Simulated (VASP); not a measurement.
# Th17WN24 (a cell with a defect) in VASP: notebook

Runs on Th17WN24 (a cell with a defect). Level: PBEsol. Tasks: single point.

Program: VASP 6.6.1. These are calculated values, not measurements. Logs are shortened: lines on timing, memory, paths and dates and some standing lists are left out, and cuts for length are marked.

## (1) The cell of the first run

The cell holds a defect, 42 atoms: a = 7.708 Å, b = 11.562 Å, c = 9.244 Å, α = 77.97°, β = 77.97°, γ = 60.00°.

## (2) Single point, PBEsol

Contents of INCAR:

```
ALGO = Normal
EDIFF = 1E-7
ENCUT = 520
GGA = PS
ISIF = 2
ISMEAR = -1
LASPH = T
LCHARG = F
LREAL = Auto
LWAVE = F
NBANDS = 196
NELM = 60
PREC = Accurate
SIGMA = 0.01
```

Contents of KPOINTS:

```
k-points
0
Gamma
  1 1 1
```

Contents of POSCAR:

```
Th17WN24
1.0
   -3.8539015800      6.6751533500     -0.0000000100
  -11.5617047500      0.0000000000      0.0000000000
   -1.9269507900      1.1125255700      8.9727124500
Th N W
17 24 1
Direct
   -0.0058566413     -0.0045320117      0.0046663488
    0.3821935226      0.2607861417      0.6690199316
    0.1031495468      0.0828727828      0.3343968526
   -0.0043378841      0.3380382745      0.0014167212
    0.3916642892      0.5966941905      0.6775637465
    0.1050053840      0.4109074438      0.3359720663
   -0.0109947734      0.6816951853     -0.0079716384
    0.3910905781      0.9208271656      0.6678163006
    0.1248051397      0.7376302147      0.3317035413
    0.5131730338     -0.0021233489     -0.0074638713
    0.8970457556      0.2535547123      0.6707279780
    0.5999626940      0.0797176509      0.3334530258
    0.5079078126      0.3314718927     -0.0033159759
    0.8890471167      0.5961579357      0.6718108458
    0.6009473585      0.4140015104      0.3412247756
    0.8944554920      0.9209172583      0.6629123906
    0.6083078139      0.7393828933      0.3298448995
    0.4252810094      0.2898023997      0.4074397854
    0.0669503568      0.0502419396      0.5914216685
    0.3335863121      0.2012804658      0.1271928892
    0.1647474273      0.1336070313      0.8729304026
    0.4379926618      0.6158246854      0.4213087680
    0.0575313895      0.3851979210      0.5992665506
    0.3681974687      0.5375921938      0.1312328527
    0.1528272747      0.4755133875      0.8652785972
    0.4303482386      0.9532426001      0.3919303501
    0.0700752559      0.7139720305      0.5906403426
    0.3806308898      0.7989722037      0.1152468304
    0.1323789354      0.8135728518      0.8563157874
    0.9325846518      0.2889236191      0.3997936456
    0.5568662703      0.0499537356      0.6020461625
    0.7965787907      0.2117180776      0.1306846962
    0.7002652790      0.1226953596      0.8754955579
    0.9409481979      0.6221944773      0.3851694718
    0.5610134515      0.3791283959      0.6253684994
    0.7672262644      0.5392341537      0.1456407926
    0.6820143338      0.4828919681      0.8805803653
    0.9397846368      0.9540872272      0.3784620375
    0.5682365891      0.7175894072      0.5959914045
    0.7954571110      0.8773012787      0.1250287986
    0.7255770852      0.8037565144      0.8514202084
    0.5260177623      0.6276881244      0.0396077915
```

Potentials or basis: VASP PAW PBE potentials, release 64 (Th, N, W_sv).

Launch:

```bash
cat potpaw_PBE.64/Th/POTCAR potpaw_PBE.64/N/POTCAR potpaw_PBE.64/W_sv/POTCAR > POTCAR
mpirun -np 1 vasp_gam > vasp.out
```

OUTCAR:

```text
EDIFF = 1E-7
   ENCUT = 520
   GGA = PS
   ISIF = 2
   ISMEAR = -1
   LASPH = T
   LREAL = Auto
   NELM = 60
   PREC = Accurate

 ion  position               nearest neighbor table
   1  0.994  0.995  0.005-  33 2.40  29 2.41  40 2.49  21 2.53  32 2.57   7 3.67   9 3.68  10 3.72
                            12 3.72  11 3.73  16 3.76   3 3.77   8 3.78
   2  0.382  0.261  0.669-  31 2.27  35 2.31  23 2.33  18 2.35  10 3.69  15 3.71   4 3.71  13 3.72
                            12 3.72   6 3.72  11 3.78
   3  0.103  0.083  0.334-  30 2.22  19 2.31  26 2.31  38 2.32  11 3.67   4 3.70  16 3.73   1 3.77
                             8 3.77   6 3.80  12 3.81
   4  0.996  0.338  0.001-  25 2.46  21 2.48  37 2.49  36 2.55  32 2.58  20 2.65  42 3.50  14 3.70
                             3 3.70   2 3.71  11 3.72   6 3.72  15 3.79  13 3.81
   5  0.392  0.597  0.678-  35 2.29  22 2.30  39 2.33  27 2.38   7 3.66  13 3.67   8 3.73  15 3.74
                            17 3.76   9 3.79  16 3.79
   6  0.105  0.411  0.336-  34 2.22  30 2.30  18 2.31  23 2.36   2 3.72   4 3.72  11 3.74  14 3.75
                             3 3.80
   7  0.989  0.682  0.992-  41 2.30  29 2.33  40 2.42  25 2.49  16 3.58  14 3.64  10 3.66   5 3.66
                             1 3.67  17 3.73   9 3.78
   8  0.391  0.921  0.668-  39 2.21  31 2.33  19 2.35  26 2.48  10 3.72   5 3.73  17 3.74  12 3.75
                             3 3.77   1 3.78  14 3.80
   9  0.125  0.738  0.332-  38 2.26  34 2.31  27 2.32  22 2.33  28 2.75  42 3.53   1 3.68  16 3.70
[... 29 lines left out ...]
  30  0.933  0.289  0.400-   3 2.22   6 2.30  15 2.34  11 2.43
  31  0.557  0.050  0.602-   2 2.27   8 2.33  16 2.39  12 2.41
  32  0.797  0.212  0.131-  13 2.40   1 2.57   4 2.58
  33  0.700  0.123  0.875-   1 2.40  10 2.47  13 2.48
  34  0.941  0.622  0.385-   6 2.22   9 2.31  17 2.34  14 2.57
  35  0.561  0.379  0.625-   5 2.29   2 2.31  11 2.33  15 2.55
  36  0.767  0.539  0.146-  42 1.98   4 2.55  15 2.61  17 2.77
  37  0.682  0.483  0.881-  42 2.16   4 2.49  13 2.64  14 2.78
  38  0.940  0.954  0.378-   9 2.26   3 2.32  12 2.35  16 2.55
  39  0.568  0.718  0.596-   8 2.21   5 2.33  14 2.33  17 2.39
  40  0.795  0.877  0.125-  10 2.35   7 2.42   1 2.49
  41  0.726  0.804  0.851-   7 2.30  10 2.46  16 2.53
  42  0.526  0.628  0.040-  28 1.92  24 1.94  36 1.98  37 2.16  15 3.25  17 3.50   4 3.50   9 3.53
                            13 3.60

  LATTYP: Found a triclinic cell.
 ALAT       =    21.8062995854
 B/A-ratio  =     0.9842587582
 C/A-ratio  =     1.3196426643
 COS(alpha) =     0.0122123117
 COS(beta)  =     0.6155810115
 COS(gamma) =     0.7938533616

  Lattice vectors:

 A1 = (  11.5617047500,   4.4501022100, -17.9454249100)
 A2 = (   7.7078031600,  -8.9002044900, -17.9454248900)
 A3 = (   9.6347539700,  25.5880878300,  -8.9727124900)

Analysis of symmetry for initial positions (statically):
=====================================================================
 Subroutine PRICEL returns:
 Original cell was already a primitive cell.

 Routine SETGRP: Setting up the symmetry group for a
 triclinic supercell.

 Subroutine GETGRP returns: Found  1 space group operations
 (whereof  1 operations were pure point group operations)
 out of a pool of  2 trial point group operations.

The static configuration has the point symmetry C_1 .

Analysis of symmetry for dynamics (positions and initial velocities):
=====================================================================
 Subroutine PRICEL returns:
 Original cell was already a primitive cell.

 Routine SETGRP: Setting up the symmetry group for a
 triclinic supercell.

 Subroutine GETGRP returns: Found  1 space group operations
 (whereof  1 operations were pure point group operations)
 out of a pool of  2 trial point group operations.

The dynamic configuration has the point symmetry C_1 .

 Subroutine INISYM returns: Found  1 space group operations
 (whereof  1 operations are pure point group operations),
 and found     1 'primitive' translations

----------------------------------------------------------------------------------------

                                     Primitive cell

  volume of cell :     692.4794

  direct lattice vectors                    reciprocal lattice vectors
    -3.853901580  6.675153350 -0.000000010     0.000000000  0.149809292 -0.018574837
   -11.561704750  0.000000000  0.000000000    -0.086492435 -0.049936431 -0.012383224
    -1.926950790  1.112525570  8.972712450     0.000000000  0.000000000  0.111449019

  length of vectors
     7.707803165 11.561704750  9.244480580     0.150956446  0.100637631  0.111449019

  position of ions in fractional coordinates (direct lattice)
     0.994143359  0.995467988  0.004666349
     0.382193523  0.260786142  0.669019932
     0.103149547  0.082872783  0.334396853
     0.995662116  0.338038275  0.001416721
     0.391664289  0.596694191  0.677563746
     0.105005384  0.410907444  0.335972066
[... 52 lines left out ...]
   NGXF,Y,Z  is equivalent  to a cutoff of  25.88, 25.88, 25.18 a.u.
 SYSTEM =  unknown system
   PREC   = accura    normal or accurate (medium, high low for compatibility)
   ISTART =      0    job   : 0-new  1-cont  2-samecut
   ICHARG =      2    charge: 1-file 2-atom 10-const
   ISPIN  =      1    spin polarized calculation?
   LNONCOLLINEAR =      F non collinear calculations
   LSORBIT =      F    spin-orbit coupling
   LASPH  =      T    aspherical Exc in radial PAW
   ENCUT  =  520.0 eV  38.22 Ry    6.18 a.u.  14.33 21.50 17.19*2*pi/ulx,y,z
   NELM   =     60;   NELMIN=  2; NELMDL= -5     # of ELM steps
   EDIFF  = 0.1E-06   stopping-criterion for ELM
   LREAL  =      T    real-space projection
   EDIFFG = 0.1E-05   stopping-criterion for IOM
   NSW    =      0    number of steps for IOM
   IBRION =     -1    ionic relax: 0-MD 1-quasi-New 2-CG
   NFREE  =      0    steps in history (QN), initial steepest desc. (CG)
   ISIF   =      2    stress and relaxation
   ISYM   =      2    0-nonsym 1-usesym 2-fastsym
   POTIM  = 0.5000    time-step for ionic-motion
   TEBEG  =    0.0;   TEEND  =   0.0 temperature during run
   PSTRESS=    0.0 pullay stress
   NELECT =     338.0000    total number of electrons
   NUPDOWN=      -1.0000    fix difference up-down
   EMIN   =  10.00;   EMAX   =-10.00  energy-range for DOS
   EFERMI =   0.00;   METHOD = LEGACY
   ISMEAR =    -1;   SIGMA  =   0.01  broadening in eV -4-tet -1-fermi 0-gaus
   EFERMI_NEDOS =   21; number of points for ismear=-14 and -15
   IALGO  =     38    algorithm
   IMIX   =      4    mixing-type and parameters
     AMIX     =   0.40;   BMIX     =  1.00
     AMIX_MAG =   1.60;   BMIX_MAG =  1.00
  volume/ion in A,a.u.               =      16.49       111.26
  Fermi-wavevector in a.u.,A,eV,Ry     =   1.288976  2.435811 22.605518  1.661459
  Thomas-Fermi vector in A             =   2.420897
   LORBIT       =      0    0 simple, 1 ext, 2 COOP (PROOUT), +10 PAW based schemes
   GGA     = PS    functional components
   LHFCALC =     F    Hartree Fock is set to
   AEXX    =    0.0000 exact exchange contribution
   IVDW    =     0    specifies the selected vdW correction
   LEPSILON=     F    determine dielectric tensor
   LRPA    =     F    only Hartree local field effects (RPA)
 non-spin polarized calculation
  energy-cutoff  :      520.00
  volume of cell :      692.48
 maximum number of plane-waves:      9314
 NGX is ok and might be reduce to    60
   NGX = 29   NGY = 43   NGZ = 35

 number of electron     337.9999997 magnetization

 Free energy of the ion-electron system (eV)
  ---------------------------------------------------
  ext. energy  EPLUGINS =         0.00000000
  ---------------------------------------------------
  free energy    TOTEN  =      -422.63418771 eV

  energy without entropy =     -422.63418771  energy(sigma->0) =     -422.63418771

 E-fermi :   7.8466     XC(G=0): -11.4685

 val. band max:        7.5843537074   @ k =   0.0000   0.0000   0.0000
 cond. band min:       8.0894748965   @ k =   0.0000   0.0000   0.0000
 fundamental gap:      0.5051211890
 Fermi energy:         7.8465540439

 k-point     1 :       0.0000    0.0000    0.0000
  band No.  band energies     occupation
      1     -67.6159      2.00000
      2     -31.9897      2.00000
      3     -31.9325      2.00000
      4     -31.6723      2.00000
      5     -31.6646      2.00000
      6     -31.5978      2.00000
[... 173 lines left out ...]
    180       9.0885      0.00000
    181       9.1385      0.00000
 [bands above 181 left out]

------------------------ aborting loop because EDIFF is reached ----------------------------------------

  FORCE on cell =-STRESS in cart. coord.  units (eV):
  Direction    XX          YY          ZZ          XY          YZ          ZX
  --------------------------------------------------------------------------------------
  -------------------------------------------------------------------------------------
  Total        0.6825681     -3.8572558     -0.4230005      6.1600416      1.4116014      2.5748484
  in kB        1.5792458     -8.9244642     -0.9786888     14.2523787      3.2659972      5.9573809
  external PRESSURE =      -2.7746358 kB  Pullay stress =       0.0000000 kB

 VOLUME and BASIS-vectors are now :
 -----------------------------------------------------------------------------
  energy-cutoff  :      520.00
  volume of cell :      692.48
      direct lattice vectors                 reciprocal lattice vectors
    -3.853901580  6.675153350 -0.000000010     0.000000000  0.149809292 -0.018574837
   -11.561704750  0.000000000  0.000000000    -0.086492435 -0.049936431 -0.012383224
    -1.926950790  1.112525570  8.972712450     0.000000000  0.000000000  0.111449019

 POSITION                                       TOTAL-FORCE (eV/Angst)
 -----------------------------------------------------------------------------------
    -15.34963      6.64125      0.04187        -0.010783      0.011939      0.010267
     -5.77724      3.29550      6.00292        -0.001337     -0.007804      0.047860
     -2.00005      1.06056      3.00045         0.013266      0.006865     -0.056430
     -7.74821      6.64777      0.01271         0.003399      0.010721      0.004670
     -9.71387      3.36823      6.07958        -0.006985     -0.009452      0.058111
     -5.80287      1.07470      3.01458         0.015007      0.008870     -0.051045
[... 34 lines left out ...]
    -13.72974      5.79057      7.63955         0.018258     -0.036918     -0.021408
     -9.36069      3.55531      0.35539        -0.018377      0.008725     -0.139687
 -----------------------------------------------------------------------------------
    total drift:                               -0.000629     -0.001623     -0.000343

  FREE ENERGIE OF THE ION-ELECTRON SYSTEM (eV)
  ---------------------------------------------------
  free  energy   TOTEN  =      -422.6341877120 eV

  energy  without entropy=     -422.6341877120  energy(sigma->0) =     -422.63418771
```

Wall time 9 min (1 thread of Intel Xeon Platinum 8375C at 2.90GHz (Ice Lake), shared host); peak memory 0.79 GiB.

What came out:

- Free energy: -422.6342 eV
- Pressure: -0.3 GPa
- Largest force: 0.141 eV/Å

Forces in eV/Å, atoms in the order of the input:
```
Th  -0.011  0.012  0.010
Th  -0.001 -0.008  0.048
Th   0.013  0.007 -0.056
Th   0.003  0.011  0.005
Th  -0.007 -0.009  0.058
Th   0.015  0.009 -0.051
Th   0.030  0.024  0.031
Th  -0.017 -0.016  0.046
Th   0.011  0.000 -0.050
Th   0.001 -0.031 -0.005
Th  -0.012 -0.002  0.043
Th   0.006  0.006 -0.036
Th  -0.008 -0.019 -0.009
Th  -0.001 -0.004  0.026
Th   0.025  0.013 -0.022
Th  -0.023 -0.012  0.010
Th   0.001  0.009 -0.038
N   -0.011  0.005 -0.010
N    0.020  0.004  0.016
N   -0.001 -0.012  0.023
N    0.006  0.009 -0.015
N   -0.010 -0.005 -0.009
N    0.000  0.000  0.008
N    0.089 -0.074  0.063
N   -0.001  0.020 -0.011
N    0.001  0.001 -0.004
N    0.009  0.012  0.007
N   -0.104 -0.063  0.042
N   -0.012  0.038 -0.018
N   -0.017 -0.020  0.004
N    0.005  0.014  0.004
N   -0.006  0.010  0.025
N   -0.002 -0.006 -0.031
N   -0.020 -0.012  0.004
N    0.004  0.004  0.001
N   -0.017  0.087  0.058
N    0.025  0.008 -0.040
N   -0.003 -0.008 -0.002
N    0.018  0.015 -0.002
N    0.001  0.012  0.041
N    0.018 -0.037 -0.021
W   -0.018  0.009 -0.140
```

Caveat: the k points lie up to 0.85 Å⁻¹ apart; the PAW data sets were made with another functional, which shifts forces and pressure a little; spin-orbit coupling is left out, which moves the levels of the heavy elements.

## (3) Single point, PBEsol, collinear spin

Contents of INCAR:

```
PREC = Accurate
ENCUT = 520
EDIFF = 1E-6
ISMEAR = 0
SIGMA = 0.01
LREAL = Auto
LASPH = T
NELM = 150
ALGO = Normal
ISIF = 2
LWAVE = F
LCHARG = T
ISPIN = 2
MAGMOM = 0 0 0 0 0 0 0 0 0 0 0 0 0 0 0 0 0 0 0 0 0 0 0 0 0 0 0 0 0 0 0 0 0 0 0 0 0 0 0 0 0 2
LORBIT = 11
NUPDOWN = 2.0
LMAXMIX = 6
GGA = PS
LELF = T
LVHAR = T
NBANDS = 200
```

Contents of KPOINTS:

```
regular mesh
0
Gamma
  1 1 1
```

Contents of POSCAR:

```
Th17WN24
1.0
   -3.8539015800      6.6751533500     -0.0000000100
  -11.5617047500      0.0000000000      0.0000000000
   -1.9269507900      1.1125255700      8.9727124500
Th N W
17 24 1
Direct
   -0.0125919148     -0.0039811918      0.0018893953
    0.3894349731      0.2512705457      0.6707778939
    0.0933126677      0.0878901382      0.3296970869
   -0.0024089832      0.3352290394     -0.0089845806
    0.3910137990      0.5955229249      0.6716960553
    0.1046333212      0.4130767311      0.3343665161
    0.0237206455      0.6662519370      0.0018559392
    0.3789245858      0.9231065483      0.6667939110
    0.1221950087      0.7360708864      0.3299267405
    0.4973758148     -0.0014234898      0.0073387585
    0.8920536768      0.2526467253      0.6651228609
    0.6004972575      0.0765906129      0.3348692768
    0.4898133728      0.3403649896     -0.0027201674
    0.8913476032      0.5960715386      0.6687098167
    0.5957230728      0.4101962098      0.3338173810
    0.8931209480      0.9204185635      0.6631753758
    0.6126163555      0.7393528870      0.3326523994
    0.4290818117      0.2833593074      0.4116512396
    0.0590905389      0.0495004966      0.5892201397
    0.3101501350      0.2060453543      0.1265073372
    0.1935386472      0.1253513353      0.8679884027
    0.4409059488      0.6134503574      0.4097002240
    0.0547646149      0.3803617728      0.6171215497
    0.2991101967      0.5071917445      0.1547548554
    0.1774912337      0.4711721259      0.8726652436
    0.4241537422      0.9560323388      0.3843145067
    0.0718911385      0.7146827266      0.5916227653
    0.3821228027      0.8075316013      0.1082912447
    0.1338148706      0.8263021956      0.8470917094
    0.9209284700      0.2914867534      0.4049990092
    0.5611124745      0.0414415201      0.5982562936
    0.8022685417      0.2216275071      0.1307447962
    0.6849040121      0.1147055996      0.8763329204
    0.9380327778      0.6203185636      0.4028056423
    0.5582872177      0.3789606433      0.6235041943
    0.8035735930      0.5554886568      0.1377587943
    0.6442188158      0.5231403019      0.8938088923
    0.9385409612      0.9525922176      0.3798558176
    0.5638243613      0.7193300345      0.5954531962
    0.8152723901      0.8696191808      0.1282675021
    0.7072805615      0.7738975556      0.8667436644
    0.6004972489      0.6648561704      0.0017936333
```

Potentials or basis: VASP PAW PBE potentials, release 64 (Th, N, W_sv).

Launch:

```bash
cat potpaw_PBE.64/Th/POTCAR potpaw_PBE.64/N/POTCAR potpaw_PBE.64/W_sv/POTCAR > POTCAR
mpirun -np 1 vasp_gam > vasp.out
```

Wall time 17 min (1 thread of Intel Xeon Platinum 8375C at 2.90GHz (Ice Lake), shared host); peak memory 1.1 GiB.

The run converged. Its results:

| Item | Value |
| --- | --- |
| Free energy | -422.5374 eV |
| Pressure | 0.3 GPa |
| Largest force | 0.131 eV/Å |
| Net moment | 2.00 μB per cell |
| Site moments | Th +0.04, +0.01, +0.13, +0.03, +0.11, +0.02, +0.07, +0.06 (each value once); N +0.01, -0.00, +0.00, -0.01, +0.03 (each value once); W +0.33 μB |
| Valence electrons inside the program's atomic spheres | Th 9.50, 9.71, 9.79, 9.43, 9.70, 9.57, 9.68, 9.46, 9.81, 9.48, 9.66, 9.72 (each value once); N 3.76, 3.77, 3.59, 3.73, 3.64, 3.62, 3.63, 3.75, 3.60, 3.72, 3.65 (each value once); W 12.21 |

Forces in eV/Å, atoms in the order of the input:
```
Th  -0.021  0.009  0.016
Th  -0.002 -0.001  0.048
Th   0.009 -0.001 -0.058
Th  -0.004 -0.003 -0.002
Th  -0.012 -0.003  0.054
Th   0.030 -0.001 -0.021
Th  -0.009  0.007  0.000
Th  -0.017 -0.014  0.040
Th   0.007  0.007 -0.055
Th   0.011 -0.008  0.001
Th  -0.008  0.005  0.053
Th   0.003  0.003 -0.044
Th   0.004  0.011 -0.018
Th  -0.004 -0.002  0.031
Th   0.012  0.012 -0.036
Th  -0.013 -0.018  0.020
Th   0.002  0.004 -0.038
N   -0.001 -0.007 -0.008
N    0.016  0.007  0.007
N   -0.003  0.006  0.027
N    0.014  0.002 -0.019
N   -0.015 -0.005 -0.008
N   -0.007  0.002  0.000
N   -0.035  0.005  0.015
N    0.004 -0.005 -0.028
N    0.003 -0.002 -0.003
N    0.014  0.002  0.007
N   -0.070 -0.089  0.063
N    0.011  0.035 -0.014
N   -0.026 -0.008 -0.010
N    0.008  0.010  0.012
N    0.010 -0.001  0.023
N   -0.007 -0.008 -0.025
N   -0.009 -0.010  0.000
N    0.008 -0.005  0.002
N    0.022  0.093  0.089
N    0.108  0.008 -0.061
N   -0.004 -0.005 -0.002
N    0.013  0.019  0.004
N    0.004  0.000  0.030
N   -0.094  0.023 -0.086
W    0.047 -0.072 -0.006
```

Stress tensor (GPa, compression positive):
```
 0.89  1.58  0.12
 1.58 -0.86  0.07
 0.12  0.07  0.87
```

Caveat: the k points lie up to 0.85 Å⁻¹ apart; the PAW data sets were made with another functional, which shifts forces and pressure a little; spin-orbit coupling is left out, which moves the levels of the heavy elements; the total moment is fixed, so each spin has its own Fermi level.
